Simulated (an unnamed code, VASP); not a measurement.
# Cross-check of AlN between VASP and the unnamed code, part 2 of 2

Aim: how closely do two programs agree when they are given the same cell, functional and k mesh? The structure shown is the end of the unnamed-code relaxation below.

VASP 6.6.1 and the unnamed code.

So far. Step 3 (VASP: single point, PBE, pair 1): The run ends at a pressure of 0.26 GPa.

**6. VASP: single point, PBE, pair 2 (continued)**

Level of this step: PBE; plane waves and PAW (N, Al) (VASP).

Numbers of over 12 decimals in the logs are rounded to 6 here.

Parts of OUTCAR (step 6):

```text
  Total       -0.0426215     -0.0426215      0.3974764      0.0000000      0.0000000     -0.0000000
  in kB       -3.2201773     -3.2201773     30.0304655      0.0000000      0.0000000     -0.0000000
  external PRESSURE =       7.8633703 kB  Pullay stress =       0.0000000 kB

 POSITION                                       TOTAL-FORCE (eV/Angst)
 -----------------------------------------------------------------------------------
      1.10850      1.10850      1.07862        -0.000000     -0.000000      0.000000
      0.00000      0.00000      0.00000         0.000000      0.000000      0.000000
 -----------------------------------------------------------------------------------
    total drift:                                0.000000      0.000000     -0.000000

  FREE ENERGIE OF THE ION-ELECTRON SYSTEM (eV)
  ---------------------------------------------------
  free  energy   TOTEN  =       -14.8444365964 eV

  energy  without entropy=      -14.8444365964  energy(sigma->0) =      -14.84443660

[... 1 part as in an earlier step ...]

[... 2 further parts left out ...]
[key lines of the parts left out:]
E-fermi :   7.4596
```

The run ends at a pressure of 0.79 GPa.

**7. Differences**

The two programs side by side:

| quantity | unnamed code | VASP | difference |
| --- | --- | --- | --- |
| pressure (GPa) | 1.10 | 0.79 | +0.32 |
| gap on the k mesh (eV) | 3.168 | 3.161 | +0.007 |

A gap on the mesh is an upper bound, since the band edges may lie between its points.

**8. The unnamed code: relaxation, PBE**

This run makes the geometry at which the two programs are then compared. The cell compared in this pair holds 21.15 Å³, against 21.21 Å³ for the pair before.

The structure compared here is the end of the unnamed-code relaxation.

The input, input.yaml:

```yaml
crystal:
  lattice:
    - [0.0, 2.2170036194, 2.1352204783]
    - [2.2170036194, 0.0, 2.1352204783]
    - [2.2170036194, 2.2170036194, 0.0]
  atoms:
    - { symbol: "N", position: [0.25, 0.25, 0.25] }
    - { symbol: Al, position: [0.0, 0.0, 0.0] }
  conventional_axes: [[-1, 1, 1], [1, -1, 1], [1, 1, -1]]
kpoints:
  mp_grid: { grid: [12, 12, 12] }
hamiltonian:
  xc: pbe
  pseudopotentials: { kind: paw, paw: { folder: soft_1 } }
scf:
  occupations: { method: fixed }
output:
  forces: true
  stress: true
  eigenvalues: true
relax:
  adjacent_minimum: "off"
  f_tol: 0.001
  max_steps: 60
  cell: { stress_tol: 0.01, fix: [c, angles] }
```

Command:

```sh
dft run input.yaml --threads 4 --pin off --max-ram 10240MiB --backend cpu --events-out ev --progress --plain --runs-dir out
```

The program printed:

```text
[...]
Crystal: 2 atoms, lattice volume = 20.990 Å³
Basis set: ecut = 420 eV, 411 PW (Γ), exchange–correlation on 48×48×48 points (8 copies of the dense FFT grid, shifted against one another)
Bands: 8, of which v1, the nominal top of the filled ones, is band 4 counted from 1 (3 counted from 0)
Symmetry: 8 space group operations
[...]
k-points: 163 of 1728 (time reversal used)
[...]
P = ⅓ Tr σ = 1.5872 GPa (15.872 kbar)
--- Band table (eV; the first three rows and the last of 163) ---
[...]
--- Relaxed structure (4 steps of the walk, 4 accepted, 2 SCFs on fresh bases) ---
[...]
cell:  # Å, volume = 21.1461 Å³
    - [0, 2.225248, 2.1352204783]
    - [2.225248, 0, 2.1352204783]
    - [2.225248, 2.225248, 0]
  atoms:
    - { symbol: N, position: [0.25, 0.25, 0.25] }
    - { symbol: Al, position: [0, 0, 0] }
[key lines of the parts left out:]
SCF converged after 5 iterations
Free energy (F): -924.206718 eV
Fermi energy:    6.921443 eV
```

Elapsed: 4.1 s, on 4 threads of Arm Neoverse V2, shared host; peak memory 0.33 GiB.

**9. VASP: single point, PBE, pair 3**

The same cell, functional and mesh now go to VASP, with its own data sets.

The input, INCAR:

```
SYSTEM = AlN
PREC = Accurate
ENCUT = 600
EDIFF = 1E-06
NELM = 120
ISMEAR = 0
SIGMA = 0.01
LREAL = .FALSE.
ALGO = Normal
GGA = PE
NBANDS = 10
LORBIT = 11
LWAVE = .FALSE.
LCHARG = .FALSE.
ISIF = 2
LASPH = .TRUE.
GGA_COMPAT = .FALSE.
EFERMI = MIDGAP
```

The input, POSCAR:

```
AlN
1.0
    0.0000000000      2.2252483124      2.1352204783
    2.2252483124      0.0000000000      2.1352204783
    2.2252483124      2.2252483124      0.0000000000
N Al
1 1
Direct
    0.2500000000      0.2500000000      0.2500000000
    0.0000000000      0.0000000000      0.0000000000
```

The input, KPOINTS:

```
Automatic mesh
0
Gamma
12 12 12
0 0 0
```

PAW data sets: N and Al (PBE family, release 64).

Command:

```sh
mpirun -np 1 vasp_std
```

The program printed:

```text
[... set-up lines as in an earlier step ...]
 entering main loop
       N       E                     dE             d eps       ncg     rms          rms(c)
DAV:   1     0.142604186775E+02    0.14260E+02   -0.42427E+03  3284   0.758E+02
DAV:   2    -0.161116279781E+02   -0.30372E+02   -0.29408E+02  3890   0.158E+02
DAV:   3    -0.171838519956E+02   -0.10722E+01   -0.10708E+01  3918   0.303E+01
DAV:   4    -0.171893326585E+02   -0.54807E-02   -0.54802E-02  3706   0.222E+00
[...]
DAV:  10    -0.148389601899E+02   -0.60823E-04   -0.47908E-04  3594   0.152E-01    0.234E-02
DAV:  11    -0.148389634778E+02   -0.32879E-05   -0.21328E-05  3706   0.322E-02    0.138E-02
DAV:  12    -0.148389635471E+02   -0.69329E-07   -0.73402E-07  1982   0.776E-03
   1 F= -.14838964E+02 E0= -.14838964E+02  d E =0.000000E+00
```

Parts of OUTCAR (step 9):

```text
  Total       -0.0428408     -0.0428408      0.5889000      0.0000000      0.0000000      0.0000000
  in kB       -3.2459278     -3.2459278     44.6192657      0.0000000      0.0000000      0.0000000
  external PRESSURE =      12.7091367 kB  Pullay stress =       0.0000000 kB

 POSITION                                       TOTAL-FORCE (eV/Angst)
 -----------------------------------------------------------------------------------
      1.11262      1.11262      1.06761        -0.000000     -0.000000     -0.000000
      0.00000      0.00000      0.00000         0.000000      0.000000      0.000000
 -----------------------------------------------------------------------------------
    total drift:                                0.000000      0.000000     -0.000000

  FREE ENERGIE OF THE ION-ELECTRON SYSTEM (eV)
  ---------------------------------------------------
  free  energy   TOTEN  =       -14.8389635471 eV

  energy  without entropy=      -14.8389635471  energy(sigma->0) =      -14.83896355

[... 1 part as in an earlier step ...]

[... 2 further parts left out ...]
[key lines of the parts left out:]
E-fermi :   7.4907
```

The run ends at a pressure of 1.27 GPa.

**10. Side by side**

The two programs side by side:

| quantity | unnamed code | VASP | difference |
| --- | --- | --- | --- |
| pressure (GPa) | 1.59 | 1.27 | +0.32 |
| gap on the k mesh (eV) | 3.102 | 3.095 | +0.008 |

A gap on the mesh is an upper bound, since the band edges may lie between its points.

**11. Outcome**

```
difference in gap on the k mesh (single point, PBE, pair 1) : 0.0067 eV
difference in gap on the k mesh (single point, PBE, pair 2) : 0.0071 eV
difference in gap on the k mesh (single point, PBE, pair 3) : 0.0079 eV
```

In words: The difference in gap on the k mesh is 0.0079 eV (single point, PBE, pair 3), within the 0.08 eV picked in this series as the mark of a large difference. 5 further pairs of this series are not shown here. Such differences can come from data sets, numerical settings and the points named under the comparisons, not from the functional's error against experiment.

[Lines on the potential files, build, host, timing and source positions are cut from VASP's logs without a mark.]

[Logs are printed without paths, hosts, clocks, repeated set-up lines and the standing remarks that a program may print on its own settings, such as how far it seeks lower states.]

[Hosts, paths, dates, database ids (printed as entryN), source tags and the programs' standing remarks are cut or masked in the printed files.]

[VASP runs that did not converge can be left out without a line of their own.]
